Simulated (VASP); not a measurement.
# GaFe3 (Pm-3m) in VASP: notebook

GaFe3 is run at these levels: PBEsol; tasks: single point.

Everything below comes from runs of VASP 6.6.1. Logs are shortened: lines on timing, memory, paths and dates and some standing lists are left out, and cuts for length are marked.

### 1 The cell of the first run

Symmetry: Pm-3m, No. 221, cubic system. Conventional cell: a = 3.418 Å, b = 3.418 Å, c = 3.418 Å, α = 90.00°, β = 90.00°, γ = 90.00°. Ga (site symmetry m-3m) has 12 Fe at 2.42 Å within 3.2 Å. Fe (site symmetry 4/mmm) has 4 Ga at 2.42 Å and 8 Fe at 2.42 Å within 3.2 Å.

### 2 Single point, PBEsol, collinear spin, ferromagnetic start

INCAR

```
SYSTEM = GaFe3
PREC = Accurate
ENCUT = 520
EDIFF = 1E-6
ISMEAR = -1
SIGMA = 0.1
LREAL = .False.
LASPH = .True.
NELM = 150
ALGO = Normal
ISIF = 2
LWAVE = .False.
LCHARG = .True.
ISPIN = 2
MAGMOM = 0 3.5 3.5 3.5
LORBIT = 11
LMAXMIX = 4
GGA = PS
LELF = .True.
LVHAR = .True.
NBANDS = 30
```

KPOINTS

```
Automatic mesh
0
Gamma
  5 5 5
  0 0 0
```

POSCAR

```
GaFe3
1.0
    3.4179820134      0.0000000000      0.0000000000
    0.0000000000      3.4179820134      0.0000000000
    0.0000000000      0.0000000000      3.4179820134
Ga Fe
1 3
Direct
    0.0000000000      0.0000000000      0.0000000000
    0.0000000000      0.5000000000      0.5000000000
    0.5000000000      0.0000000000      0.5000000000
    0.5000000000      0.5000000000      0.0000000000
```

Potentials or basis: VASP PAW PBE potentials, release 64 (Ga_d, Fe).

Run with:

```bash
$ cat potpaw_PBE.64/Ga_d/POTCAR potpaw_PBE.64/Fe/POTCAR > POTCAR
$ mpirun -np 1 vasp_std > vasp.out
```

OUTCAR:

```text
SYSTEM = GaFe3
   PREC = Accurate
   ENCUT = 520
   EDIFF = 1E-6
   ISMEAR = -1
   LREAL = .False.
   LASPH = .True.
   NELM = 150
   ISIF = 2
   ISPIN = 2
   LORBIT = 11
   GGA = PS

 ion  position               nearest neighbor table
   1  0.000  0.000  0.000-   2 2.42   3 2.42   4 2.42   2 2.42   3 2.42   2 2.42   4 2.42   2 2.42
                             3 2.42   4 2.42   3 2.42   4 2.42
   2  0.000  0.500  0.500-   1 2.42   3 2.42   4 2.42   1 2.42   4 2.42   1 2.42   3 2.42   1 2.42
                             3 2.42   4 2.42   4 2.42   3 2.42
   3  0.500  0.000  0.500-   1 2.42   2 2.42   4 2.42   1 2.42   4 2.42   2 2.42   4 2.42   4 2.42
                             1 2.42   2 2.42   1 2.42   2 2.42
   4  0.500  0.500  0.000-   1 2.42   2 2.42   3 2.42   2 2.42   3 2.42   1 2.42   3 2.42   3 2.42
                             1 2.42   2 2.42   2 2.42   1 2.42

  LATTYP: Found a simple cubic cell.
 ALAT       =     3.4179820134

  Lattice vectors:

 A1 = (   3.4179820134,   0.0000000000,   0.0000000000)
 A2 = (   0.0000000000,   3.4179820134,   0.0000000000)
 A3 = (   0.0000000000,   0.0000000000,   3.4179820134)

Analysis of symmetry for initial positions (statically):
=====================================================================
 Subroutine PRICEL returns:
 Original cell was already a primitive cell.

 Routine SETGRP: Setting up the symmetry group for a
 simple cubic supercell.

 Subroutine GETGRP returns: Found 48 space group operations
 (whereof 48 operations were pure point group operations)
 out of a pool of 48 trial point group operations.

The static configuration has the point symmetry O_h .

Analysis of symmetry for dynamics (positions and initial velocities):
=====================================================================
 Subroutine PRICEL returns:
 Original cell was already a primitive cell.

 Routine SETGRP: Setting up the symmetry group for a
 simple cubic supercell.

 Subroutine GETGRP returns: Found 48 space group operations
 (whereof 48 operations were pure point group operations)
 out of a pool of 48 trial point group operations.

The dynamic configuration has the point symmetry O_h .

Analysis of structural, dynamic, and magnetic symmetry:
=====================================================================
 Subroutine PRICEL returns:
 Original cell was already a primitive cell.

 Routine SETGRP: Setting up the symmetry group for a
 simple cubic supercell.

 Subroutine GETGRP returns: Found 48 space group operations
 (whereof 48 operations were pure point group operations)
 out of a pool of 48 trial point group operations.

The overall configuration has the point symmetry O_h .

 Subroutine INISYM returns: Found 48 space group operations
 (whereof 48 operations are pure point group operations),
 and found     1 'primitive' translations

----------------------------------------------------------------------------------------

                                     Primitive cell

  volume of cell :      39.9309

  direct lattice vectors                    reciprocal lattice vectors
     3.417982013  0.000000000  0.000000000     0.292570293  0.000000000  0.000000000
     0.000000000  3.417982013  0.000000000     0.000000000  0.292570293  0.000000000
     0.000000000  0.000000000  3.417982013     0.000000000  0.000000000  0.292570293

  length of vectors
     3.417982013  3.417982013  3.417982013     0.292570293  0.292570293  0.292570293

  position of ions in fractional coordinates (direct lattice)
     0.000000000  0.000000000  0.000000000
     0.000000000  0.500000000  0.500000000
     0.500000000  0.000000000  0.500000000
     0.500000000  0.500000000  0.000000000

  ion indices of the primitive-cell ions
   primitive index   ion index
                 1           1
                 2           2
                 3           3
                 4           4

----------------------------------------------------------------------------------------

 KPOINTS: Automatic mesh

Automatic generation of k-mesh.
 Grid dimensions read from file:
 generate k-points for:    5    5    5

 Generating k-lattice:

  Cartesian coordinates                     Fractional coordinates (reciprocal lattice)
     0.058514059  0.000000000  0.000000000     0.200000000  0.000000000  0.000000000
     0.000000000  0.058514059  0.000000000     0.000000000  0.200000000  0.000000000
     0.000000000  0.000000000  0.058514059     0.000000000  0.000000000  0.200000000

  Length of vectors
     0.058514059  0.058514059  0.058514059

  Shift w.r.t. Gamma in fractional coordinates (k-lattice)
     0.000000000  0.000000000  0.000000000

 Subroutine IBZKPT returns following result:
 ===========================================

 Found     10 irreducible k-points:

 Following reciprocal coordinates:
            Coordinates               Weight
  0.000000  0.000000  0.000000      1.000000
  0.200000  0.000000  0.000000      6.000000
  0.400000  0.000000  0.000000      6.000000
  0.200000  0.200000  0.000000     12.000000
  0.400000  0.200000  0.000000     24.000000
  0.400000  0.400000  0.000000     12.000000
  0.200000  0.200000  0.200000      8.000000
  0.400000  0.200000  0.200000     24.000000
  0.400000  0.400000  0.200000     24.000000
  0.400000  0.400000  0.400000      8.000000
   k-points           NKPTS =     10   k-points in BZ     NKDIM =     10   number of bands    NBANDS=     30
   number of dos      NEDOS =    301   number of ions     NIONS =      4
   total plane-waves  NPLWV =  21952
   dimension x,y,z NGX =    28 NGY =   28 NGZ =   28
   dimension x,y,z NGXF=    56 NGYF=   56 NGZF=   56
   ions per type =               1   3
   NGX,Y,Z   is equivalent  to a cutoff of  13.62, 13.62, 13.62 a.u.
   NGXF,Y,Z  is equivalent  to a cutoff of  27.24, 27.24, 27.24 a.u.
 SYSTEM =  GaFe3
   PREC   = accura    normal or accurate (medium, high low for compatibility)
   ISTART =      0    job   : 0-new  1-cont  2-samecut
   ICHARG =      2    charge: 1-file 2-atom 10-const
   ISPIN  =      2    spin polarized calculation?
   LNONCOLLINEAR =      F non collinear calculations
   LSORBIT =      F    spin-orbit coupling
   LASPH  =      T    aspherical Exc in radial PAW
   ENCUT  =  520.0 eV  38.22 Ry    6.18 a.u.   6.36  6.36  6.36*2*pi/ulx,y,z
   NELM   =    150;   NELMIN=  2; NELMDL= -5     # of ELM steps
   EDIFF  = 0.1E-05   stopping-criterion for ELM
   LREAL  =      F    real-space projection
   EDIFFG = 0.1E-04   stopping-criterion for IOM
   NSW    =      0    number of steps for IOM
   IBRION =     -1    ionic relax: 0-MD 1-quasi-New 2-CG
   NFREE  =      0    steps in history (QN), initial steepest desc. (CG)
   ISIF   =      2    stress and relaxation
   ISYM   =      2    0-nonsym 1-usesym 2-fastsym
   POTIM  = 0.5000    time-step for ionic-motion
   TEBEG  =    0.0;   TEEND  =   0.0 temperature during run
   PSTRESS=    0.0 pullay stress
   NELECT =      37.0000    total number of electrons
   NUPDOWN=      -1.0000    fix difference up-down
   EMIN   =  10.00;   EMAX   =-10.00  energy-range for DOS
   EFERMI =   0.00;   METHOD = LEGACY
   ISMEAR =    -1;   SIGMA  =   0.10  broadening in eV -4-tet -1-fermi 0-gaus
   EFERMI_NEDOS =   21; number of points for ismear=-14 and -15
   IALGO  =     38    algorithm
   IMIX   =      4    mixing-type and parameters
     AMIX     =   0.40;   BMIX     =  1.00
     AMIX_MAG =   1.60;   BMIX_MAG =  1.00
  volume/ion in A,a.u.               =       9.98        67.37
  Fermi-wavevector in a.u.,A,eV,Ry     =   1.596022  3.016045 34.657948  2.547287
  Thomas-Fermi vector in A             =   2.693850
   LORBIT       =     11    0 simple, 1 ext, 2 COOP (PROOUT), +10 PAW based schemes
   GGA     = PS    functional components
   LHFCALC =     F    Hartree Fock is set to
   AEXX    =    0.0000 exact exchange contribution
   IVDW    =     0    specifies the selected vdW correction
   LEPSILON=     F    determine dielectric tensor
   LRPA    =     F    only Hartree local field effects (RPA)
 spin polarized calculation
  energy-cutoff  :      520.00
  volume of cell :       39.93
 maximum number of plane-waves:      1084
 NGX is ok and might be reduce to    28
   NGX = 13   NGY = 13   NGZ = 13

 number of electron      37.0000000 magnetization      10.5000000

 number of electron      36.9999984 magnetization       5.5817388

 Free energy of the ion-electron system (eV)
  ---------------------------------------------------
  ext. energy  EPLUGINS =         0.00000000
  ---------------------------------------------------
  free energy    TOTEN  =       -30.01438278 eV

  energy without entropy =      -29.89848791  energy(sigma->0) =      -29.95643535

 E-fermi :   8.5994     XC(G=0): -14.2148

 val. band max:        8.5866334210   @ k =   0.0000   0.0000   0.0000
 cond. band min:       8.6361620806   @ k =   0.4000   0.4000   0.0000
 fundamental gap:      0.0495286596
 Fermi energy:         8.5993771497

 spin component 1

 k-point     1 :       0.0000    0.0000    0.0000
  band No.  band energies     occupation
      1      -6.3104      1.00000
      2      -6.3104      1.00000
      3      -6.2202      1.00000
      4      -6.2202      1.00000
      5      -6.2202      1.00000
      6      -3.2987      1.00000
[... 22 lines left out ...]
     29      21.3244      0.00000
     30      21.3244      0.00000

 k-point     2 :       0.2000    0.0000    0.0000
  band No.  band energies     occupation
      1      -6.2906      1.00000
      2      -6.2569      1.00000
      3      -6.2142      1.00000
      4      -6.2064      1.00000
      5      -6.2064      1.00000
      6      -2.7603      1.00000
[... 22 lines left out ...]
     29      20.0735      0.00000
     30      20.5327      0.00000

 k-point     3 :       0.4000    0.0000    0.0000
  band No.  band energies     occupation
      1      -6.2590      1.00000
      2      -6.2045      1.00000
      3      -6.1838      1.00000
      4      -6.1838      1.00000
      5      -6.1721      1.00000
      6      -1.3019      1.00000
[... 197 lines left out ...]
      6       0.2370      1.00000
[... 22 lines left out ...]
     29      21.7986      0.00000
     30      24.8016      0.00000

 k-point    10 :       0.4000    0.4000    0.4000
  band No.  band energies     occupation
      1      -6.2655      1.00000
      2      -6.2655      1.00000
      3      -6.2639      1.00000
      4      -6.0904      1.00000
      5      -6.0904      1.00000
      6       0.2747      1.00000
[... 22 lines left out ...]
     29      26.8866      0.00000
     30      26.8965      0.00000
 Fermi energy:         8.5993771497

 spin component 2

 k-point     1 :       0.0000    0.0000    0.0000
  band No.  band energies     occupation
      1      -6.3051      1.00000
      2      -6.3051      1.00000
      3      -6.2068      1.00000
      4      -6.2068      1.00000
      5      -6.2068      1.00000
      6      -3.1029      1.00000
[... 22 lines left out ...]
     29      21.5406      0.00000
     30      21.5406      0.00000

 k-point     2 :       0.2000    0.0000    0.0000
  band No.  band energies     occupation
      1      -6.2874      1.00000
      2      -6.2537      1.00000
      3      -6.2014      1.00000
      4      -6.1960      1.00000
      5      -6.1960      1.00000
      6      -2.5665      1.00000
[... 22 lines left out ...]
     29      20.5335      0.00000
     30      21.1905      0.00000

 k-point     3 :       0.4000    0.0000    0.0000
  band No.  band energies     occupation
      1      -6.2591      1.00000
      2      -6.1927      1.00000
      3      -6.1783      1.00000
      4      -6.1783      1.00000
      5      -6.1723      1.00000
      6      -1.1207      1.00000
[... 220 lines left out ...]
     29      22.1672      0.00000
     30      25.3453      0.00000

 k-point    10 :       0.4000    0.4000    0.4000
  band No.  band energies     occupation
      1      -6.2547      1.00000
      2      -6.2547      1.00000
      3      -6.2533      1.00000
      4      -6.0921      1.00000
      5      -6.0921      1.00000
      6       0.7922      1.00000
[... 22 lines left out ...]
     29      27.0566      0.00000
     30      27.0566      0.00000

------------------------ aborting loop because EDIFF is reached ----------------------------------------

  FORCE on cell =-STRESS in cart. coord.  units (eV):
  Direction    XX          YY          ZZ          XY          YZ          ZX
  --------------------------------------------------------------------------------------
  -------------------------------------------------------------------------------------
  Total        9.6153867      9.6153867      9.6153867     -0.0000000      0.0000000     -0.0000000
  in kB      385.8051474    385.8051474    385.8051474     -0.0000000      0.0000000     -0.0000000
  external PRESSURE =     385.8051474 kB  Pullay stress =       0.0000000 kB

 VOLUME and BASIS-vectors are now :
 -----------------------------------------------------------------------------
  energy-cutoff  :      520.00
  volume of cell :       39.93
      direct lattice vectors                 reciprocal lattice vectors
     3.417982013  0.000000000  0.000000000     0.292570293  0.000000000  0.000000000
     0.000000000  3.417982013  0.000000000     0.000000000  0.292570293  0.000000000
     0.000000000  0.000000000  3.417982013     0.000000000  0.000000000  0.292570293

 POSITION                                       TOTAL-FORCE (eV/Angst)
 -----------------------------------------------------------------------------------
      0.00000      0.00000      0.00000         0.000000      0.000000      0.000000
      0.00000      1.70899      1.70899         0.000000      0.000000      0.000000
      1.70899      0.00000      1.70899         0.000000      0.000000      0.000000
      1.70899      1.70899      0.00000         0.000000      0.000000      0.000000
 -----------------------------------------------------------------------------------
    total drift:                               -0.000000      0.000000      0.000000

  FREE ENERGIE OF THE ION-ELECTRON SYSTEM (eV)
  ---------------------------------------------------
  free  energy   TOTEN  =       -30.0143827844 eV

  energy  without entropy=      -29.8984879058  energy(sigma->0) =      -29.95643535

 total charge

# of ion       s       p       d       tot
------------------------------------------
    1        0.931   1.157  10.105  12.193
    2        0.533   0.684   6.440   7.657
    3        0.533   0.684   6.440   7.657
    4        0.533   0.684   6.440   7.657
--------------------------------------------------
tot          2.529   3.210  29.424  35.163

 magnetization (x)

# of ion       s       p       d       tot
------------------------------------------
    1       -0.011  -0.109   0.038  -0.082
    2        0.006   0.009   1.840   1.854
    3        0.006   0.009   1.840   1.854
    4        0.006   0.009   1.840   1.854
--------------------------------------------------
tot          0.005  -0.081   5.557   5.481
```

Run time: 54 s. Hardware: 1 thread of Intel Xeon 8259CL, shared host; peak memory 0.18 GiB.

What came out:

- Free energy: -30.0144 eV
- Pressure: 38.6 GPa
- Net moment: 5.58 μB per cell
- Site moments: Ga -0.08; Fe +1.85 μB
- Valence electrons inside the program's atomic spheres: Ga 12.19; Fe 7.66

Caveat: the k points lie up to 0.37 Å⁻¹ apart; the PAW data sets were made with another functional, which shifts forces and pressure a little.

### 3 Single point, PBEsol, collinear spin, ferromagnetic start

This run uses another cell than the first one, of 10.29 Å³/atom.

INCAR

```
PREC = Accurate ; ENCUT = 520
EDIFF = 1E-6 ; ISMEAR = -1
SIGMA = 0.1 ; LREAL = False
LASPH = True ; NELM = 150
ALGO = Normal ; ISIF = 2
LWAVE = False ; LCHARG = False
ISPIN = 2 ; MAGMOM = 0 3.5 3.5 3.5
LORBIT = 11 ; LMAXMIX = 4
GGA = PS ; NBANDS = 30
```

KPOINTS

```
Automatic mesh
0
Gamma
  5 5 5
```

POSCAR

```
GaFe3
1.0
    3.4527200468      0.0000000000      0.0000000000
    0.0000000000      3.4527200468      0.0000000000
    0.0000000000      0.0000000000      3.4527200468
Ga Fe
1 3
Direct
    0.0000000000      0.0000000000      0.0000000000
    0.0000000000      0.5000000000      0.5000000000
    0.5000000000      0.0000000000      0.5000000000
    0.5000000000      0.5000000000      0.0000000000
```

Potentials or basis: VASP PAW PBE potentials, release 64 (Ga_d, Fe).

Run with:

```bash
$ cat potpaw_PBE.64/Ga_d/POTCAR potpaw_PBE.64/Fe/POTCAR > POTCAR
$ mpirun -np 1 vasp_std > vasp.out
```

It took 48 s on 1 thread of Intel Xeon 8259CL, shared host; peak memory 0.18 GiB.

The run converged. Its results:

```
Free energy                                           : -30.2721 eV
Pressure                                              : 28.9 GPa
Net moment                                            : 5.85 μB per cell
Site moments                                          : Ga -0.09; Fe +1.95 μB
Valence electrons inside the program's atomic spheres : Ga 12.13; Fe 7.57
```

Levels at points of the mesh, in eV from the Fermi level:
Spin up:
| k point | band 18 | band 19 | band 20 | band 21 | band 22 | band 23 | band 24 | band 25 |
| --- | --- | --- | --- | --- | --- | --- | --- | --- |
| (0.00, 0.00, 0.00) | -0.11 | 0.37 | 0.37 | 0.37 | 0.41 | 0.41 | 0.41 | 7.11 |
Spin down:
```csv
k point,band 11,band 12,band 13,band 14,band 15,band 16,band 17,band 18,band 19,band 20
"(0.00, 0.00, 0.00)",-2.86,-2.86,0.33,0.33,0.33,0.60,0.60,0.60,1.59,1.59
```

Caveat: the k points lie up to 0.36 Å⁻¹ apart; the PAW data sets were made with another functional, which shifts forces and pressure a little.
